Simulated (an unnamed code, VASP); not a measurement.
**SmS in two plane-wave programs**

Wanted: the spread between two codes on one cell, functional and k mesh. The cell is taken from a series of VASP runs on this material, whose earlier steps may have relaxed, scaled or displaced it; both programs get it as it stands.

Calculated with the unnamed code; plane waves, with VASP 6.6.1 beside it; zone-centre phonons at LDA, DFT+U and zone-centre phonons at PBEsol, DFT+U.

In doubt: a part-filled 4f shell, where there is one, can sit in one of many states, so energies may not be the lowest and differences between runs may mislead; derivatives with an open 4f shell can jump between states, which bears on forces and vibrations.

## Step 1: Set-up

It takes space group Fm-3m (No. 225, cubic). The conventional cell has a = 5.880 Å, b = 5.880 Å, c = 5.880 Å, α = 90.00°, β = 90.00°, γ = 90.00°. Nearest to Sm lie 6 S at 2.94 Å. Nearest to S lie 6 Sm at 2.94 Å. Farther neighbours and most contacts between anions are not listed.

## Step 2: unnamed code: zone-centre phonons, LDA, DFT+U

The unnamed code runs on its default PAW (the set named soft_2) files.

Second derivatives magnify differences that forces hide, and they need a tight electronic threshold.

Contents of input.yaml:

```yaml
crystal:
  lattice:
    - [0.0, 2.94, 2.94]
    - [2.94, 0.0, 2.94]
    - [2.94, 2.94, 0.0]
  atoms:
    - { symbol: Sm, position: [0.5, 0.5, 0.5], spin: 5.0 }
    - { symbol: S, position: [0.0, 0.0, 0.0] }
hamiltonian:
  xc: lda
  pseudopotentials: { kind: paw }
  hubbard: { sites: [{ species: Sm, l: f, u_eff: 6.0 }] }
magnetization:
  spin_polarized: true
kpoints:
  mp_grid: { grid: [10, 10, 10] }
scf:
  occupations: { method: methfessel_paxton, width: 0.15 }
phonons:
  method: dfpt
  qpoints: [[0, 0, 0]]
```

The run is started by

```
$ dft run input.yaml --threads 4 --pin off --max-ram 9216MiB --backend cpu --events-out ev --progress --plain --runs-dir out
```

Numbers of over 12 decimals in the logs are rounded to 6 here.

The program printed:

```text
Sm: projections on atomic orbitals take those of the free atom [Kr 4d10] 4f6 5s2 5p6 5d0 6s2, of charge +0.00 (hamiltonian.pseudopotentials.projection_atoms); the dataset's partial waves leave at most 1.0e-3 of an orbital's norm unspanned inside its sphere
S: projections on atomic orbitals take those of the free atom [Ne] 3s2 3p4, of charge +0.00 (hamiltonian.pseudopotentials.projection_atoms); the dataset's partial waves leave at most 1.6e-7 of an orbital's norm unspanned inside its sphere
band count auto-derived: 19, from the close of a first SCF at 18 (N_el = 22.0; filled up to band 11; 18 by the electrons, moments and atoms)
Engine: dft, x86_64-unknown-linux-gnu
Pseudopotentials: kind: paw
Pseudopotential: Sm, paw, valence charge 16, recommended cutoff 420 eV (normal), Sm.paw
Pseudopotential: S, paw, valence charge 6, recommended cutoff 420 eV (normal), S.paw
Functional definition: SPW92
  exchange = slater_x
  correlation = pw_c
Crystal: 2 atoms, lattice volume = 50.824 Å³
Basis set: ecut = 420 eV, 965 PW (Γ), exchange–correlation on 60×60×60 points (8 copies of the dense FFT grid, shifted against one another)
Bands: 22, of which v1, the nominal top of the filled ones, is band 11 counted from 1 (10 counted from 0)
Symmetry: 48 space group operations
Space group: Fm-3m (ITA 225), of the structure as read, at distance tolerance 3.7e-5 Å
Magnetic group: BNS 225.116 (UNI 1618), of the structure as read, at distance tolerance 3.7e-5 Å
k-points: 47 of 1000
Non-local potential: Sm, projectors of the file, l = 0: 3, l = 1: 2, l = 2: 2, l = 3: 3
Non-local potential: S, projectors of the file, l = 0: 2, l = 1: 2, l = 2: 2
PAW form: soft (Blöchl's): semilocal exchange-correlation on the pseudo side does not see the compensation charge
PAW frozen core: Sm, regenerated for the run's functional, and the local potential with it (the file was generated under x = pbe(κ = 0.804, μ = 0.219515), c = pbe(β = 0.066725))
PAW frozen core: S, regenerated for the run's functional, and the local potential with it (the file was generated under x = pbe(κ = 0.804, μ = 0.219515), c = pbe(β = 0.066725))
PAW one-centre angular grid: Sm, 590 points (default); XC on 64 Gauss nodes
PAW one-centre angular grid: S, 110 points (default); XC on 64 Gauss nodes
Initial density: superposition of atomic densities (chi_scale 0.1, normalization cell, long waves kept (reshape's long-wave potential 0.00 eV rms))
Initial wavefunctions: pseudopotential atomic-orbital guess
Functional: x = slater, c = lda
Symmetry: 12 space group operations
k-points: 116 of 1000
Initial density: handed on by an earlier stage of this run
SCF 1 converged in 5 iterations: F = -8921.642462 eV  dr2 = 9.38e-8
  greatest PAW one-centre occupation: 0.990 electrons in one spin orbital (limit 2), on the Sm atom at site 0 (counted from 0), in its partial waves of l = 0
Bands: 19, of which v1, the nominal top of the filled ones, is band 11 counted from 1 (10 counted from 0)
k-points: 282 of 1000 (irreducible under 2 space group operations, time reversal used)
Initial density: read from a saved state, or passed on in memory by an earlier SCF of this step, an earlier step, the calling program or the single point that the run made first
Stability of the state it starts from, as read at its close in the collinear treatment: not read, because cold or Methfessel-Paxton smearing, or corrected tetrahedra, fill the levels in a way that the test cannot read (fill_not_monotonic); nothing settles its magnetic order
Starting moments: Σ|m| = 5 μB on 1 of 2 sites; this step starts from the density that it was given
iter 1 solved again at ethr=3.85e-8 eV; its pass at ethr=3.10e-3 eV (dr2=8.47e-6 eV) is discarded
SCF iter   1: F=—  HF=-8921.642462 eV  |F-HF|=—  |Δ(HF+E_count)|=         —  Δρ=1.44e-5 (↑1.44e-5 ↓9.05e-6)  dr2=9.56e-8  dr2_m=4.56e-8  M=6.000 μB ∫|m|=6.118 μB  β_m=0.30  ethr=3.85e-8  ⟨swp⟩=3.2  Hψ=84011  notcnv=0
preconditioner: auto → none  [insulator: Δε(μ)=0.103 eV  Ē_g=13.386 eV  σ=0.150 eV  W_gap=0.52  n_scr=14 (ndim 8)  ℏωp=23.3 eV  f_vac=0.000  D(μ)=0.05/eV (n_scr^D=0)  ε∞_Penn≈4.0]
SCF iter   2: F=—  HF=-8921.642462 eV  |F-HF|=—  |Δ(HF+E_count)|=   6.98e-8  S|Δr|=    0.00e0  Δρ=9.29e-6 (↑9.29e-6 ↓6.30e-6)  dr2=1.53e-8  dr2_m=2.45e-8  M=6.000 μB ∫|m|=6.118 μB  β_m=0.43  ethr=4.35e-10  ⟨swp⟩=2.3  Hψ=16172  notcnv=0
SCF iter   3: F=—  HF=-8921.642462 eV  |F-HF|=—  |Δ(HF+E_count)|=   2.75e-8  S|Δr|=    0.00e0  Δρ=6.07e-6 (↑6.07e-6 ↓3.63e-6)  dr2=4.93e-9  dr2_m=9.64e-9  M=6.000 μB ∫|m|=6.118 μB  β_m=0.72  ethr=6.93e-11  ⟨swp⟩=2.3  Hψ=15715  notcnv=0
SCF iter   4: F=—  HF=-8921.642462 eV  |F-HF|=—  |Δ(HF+E_count)|=   6.37e-8  S|Δr|=    0.00e0  Δρ=3.24e-6 (↑3.24e-6 ↓7.77e-7)  dr2=1.21e-9  dr2_m=1.71e-9  M=6.000 μB ∫|m|=6.118 μB  β_m=0.86  ethr=2.24e-11  ⟨swp⟩=2.0  Hψ=16920  notcnv=0
SCF iter   5: F=—  HF=-8921.642462 eV  |F-HF|=—  |Δ(HF+E_count)|=   6.02e-8  S|Δr|=    0.00e0  Δρ=1.45e-6 (↑1.45e-6 ↓9.70e-7)  dr2=2.03e-10  dr2_m=6.02e-10  M=6.000 μB ∫|m|=6.118 μB  β_m=0.93  ethr=5.52e-12  ⟨swp⟩=3.1  Hψ=19222  notcnv=0
SCF iter   6: F=—  HF=-8921.642462 eV  |F-HF|=—  |Δ(HF+E_count)|=   1.50e-8  S|Δr|=    0.00e0  Δρ=4.81e-7 (↑4.54e-7 ↓4.81e-7)  dr2=7.29e-10  dr2_m=4.14e-12  M=6.000 μB ∫|m|=6.118 μB  β_m=0.73  ethr=1.00e-12  ⟨swp⟩=3.1  Hψ=21642  notcnv=0
SCF iter   7: F=—  HF=-8921.642462 eV  |F-HF|=—  |Δ(HF+E_count)|=  1.22e-10  S|Δr|=    0.00e0  Δρ=1.46e-7 (↑1.46e-7 ↓6.15e-8)  dr2=1.75e-11  dr2_m=2.56e-12  M=6.000 μB ∫|m|=6.118 μB  β_m=0.71  ethr=1.00e-12  ⟨swp⟩=2.2  Hψ=17046  notcnv=0
SCF iter   8: F=-8921.642462 eV  HF=-8921.642462 eV  |F-HF|=1.82e-12  |Δ(HF+E_count)|=  2.00e-11  S|Δr|=    0.00e0  Δρ=3.25e-8 (↑3.25e-8 ↓1.90e-8)  dr2=2.40e-13  dr2_m=2.51e-13  M=6.000 μB ∫|m|=6.118 μB  ethr=1.00e-12  ⟨swp⟩=5.8  Hψ=41474  notcnv=0
SCF 2 converged in 8 iterations: F = -8921.642462 eV  dr2 = 2.40e-13
this state was not tested for a lower state beside it, because cold or Methfessel-Paxton smearing, or corrected tetrahedra, fill the levels in a way that the test cannot read (fill_not_monotonic; see scf.lower_state_search)
DFPT response loops at Γ: preconditioner auto → Kerker (q_TF=auto, 2.373 Å⁻¹) (partly filled bands, converged f_vac=0.000); β = 1.00, the filter's whole step (`scf.mixing.beta` (0.30) is not read by the response loops under this deck's `scf.mixing.preconditioner`; to damp them name `kerker` or `kerker_dos`, under which they read `scf.mixing.beta`, and type it under 1.00, their step now; both keys bind the ground state too); Broyden in place of MSR1
SCF converged after 8 iterations
Magnetization: 6.0000 μB (14.0000 up, 8.0000 down)
Absolute magnetization: 6.1184 μB (∫|ρ↑−ρ↓|, with the PAW one-centre terms)
Spin contamination: 0.0083 ħ² per cell (⟨S²⟩ above its minimum at these occupations)
Per-site moments (μB) at R_I (Å): [(5.816227, 1.21275), (-0.053821, 1.21275)]
Free energy (F): -8921.642462 eV
Harris-Foulkes:  -8921.642462 eV  (|F-HF|=1.82e-12)
Internal energy: -8921.642643 eV  (E = F + TS)
E sigma→0 (E₀):  -8921.642507 eV
Entropy (-TS):   0.000181 eV (0.091 meV/atom)
Fermi energy:    9.584484 eV
--- Per-component energies (eV) ---
  E_band       = -12.558752
  E_kinetic    = 438.857078
  E_local      = -1709.547195  (includes V_loc(G=0)·N_el)
  E_nonlocal   = 451.208789
  E_hartree    = 669.427743
  E_xc         = -269.341794
  E_vxc        = -277.810692  (∫ρ·V_xc dr)
  E_hubbard    = 0.226341  (on-site DFT+U / exact-exchange correction)
  E_vhub       = -17.455499  (the Hubbard potential's part of the band-sum identity)
  E_paw        = -6608.143038  (= ΣΔE_a)
  E_vpaw       = -236.666743  (= ΣTr[D̂ρ^β])
  E_aug_tail   = 0.000001  (compensation charges beyond the density's cutoff)
  E_ewald      = -1895.473871
  E_core_change = 1.143303  (= ΣΔE_core)
  E_smearing   = 0.000181  (= −TS)
  E_closure    = 0.000000  (closes the sum)
  Σ components = -8921.642462   (vs F -8921.642462, Δ=0.00e0)
--- Band table (eV; the first three rows and the last of 564) ---
  k-point 0 ↑: bands = [... 7 lower, 7.9791, 8.5631, 8.5929, 8.7129, 8.7129, 9.6643, 9.6643, 11.5737, ... 4 higher]
  k-point 1 ↑: bands = [... 7 lower, 7.7654, 8.5642, 8.5714, 8.6827, 8.7073, 9.3874, 9.4545, 11.6536, ... 4 higher]
  k-point 2 ↑: bands = [... 7 lower, 7.3390, 8.5180, 8.5636, 8.6224, 8.6898, 9.0438, 9.1104, 11.8767, ... 4 higher]
  k-point 281 ↓: bands = [... 7 lower, 7.0546, 12.3391, 13.9219, 15.6957, 15.9301, 16.0384, 17.3642, 17.7352, ... 4 higher]
Occupation matrices written to <dir>
--- Phonons (Γ-DFPT): 2 representative perturbations + reference, on 282 of 1000 k-points (Σ response iterations 13) ---
  k mesh reduced under 2 symmetry operations, with k and −k counted as one. Each operation leaves every solved perturbation unchanged. A smaller set is not considered because the run has a Hubbard term
  ASR residual: 3.056e-5 → 0.000e0 eV/Å²; symmetrization residual: 2.760e-6 eV/Å²
  ASR residual per site (eV/Å²): 3.06e-5 1.53e-5
  Γ frequencies (cm⁻¹): 0.00 0.00 0.00 173.58 173.58 180.65
  non-analytic LO–TO correction: not included (Born effective charges unavailable; polar crystals: no LO–TO splitting at Γ)
--- Phonons (arbitrary-q DFPT): 1 explicit q-point ---
  q = [0, 0, 0] (of the zone-centre solve; hermiticity 1.83e-6, symmetrization 1.99e-13): -0.00 0.00 0.00 173.58 173.58 180.65
  sum rule: each row above includes the acoustic sum rule's correction from the zone centre's row sums; it moved no ω² by more than (0.36 cm⁻¹)²
```

Run time: 50 s. Hardware: 4 threads of Intel Xeon 6975P-C (Granite Rapids), shared host; peak memory 1.6 GiB.

(Part 1 of 3 ends here.)

[Lines on the potential files, build, host, timing and source positions are cut from VASP's logs without a mark.]

[Logs are printed without paths, hosts, clocks, repeated set-up lines and the standing remarks that a program may print on its own settings, such as how far it seeks lower states.]

[Hosts, paths, dates, database ids (printed as entryN), source tags and the programs' standing remarks are cut or masked in the printed files.]
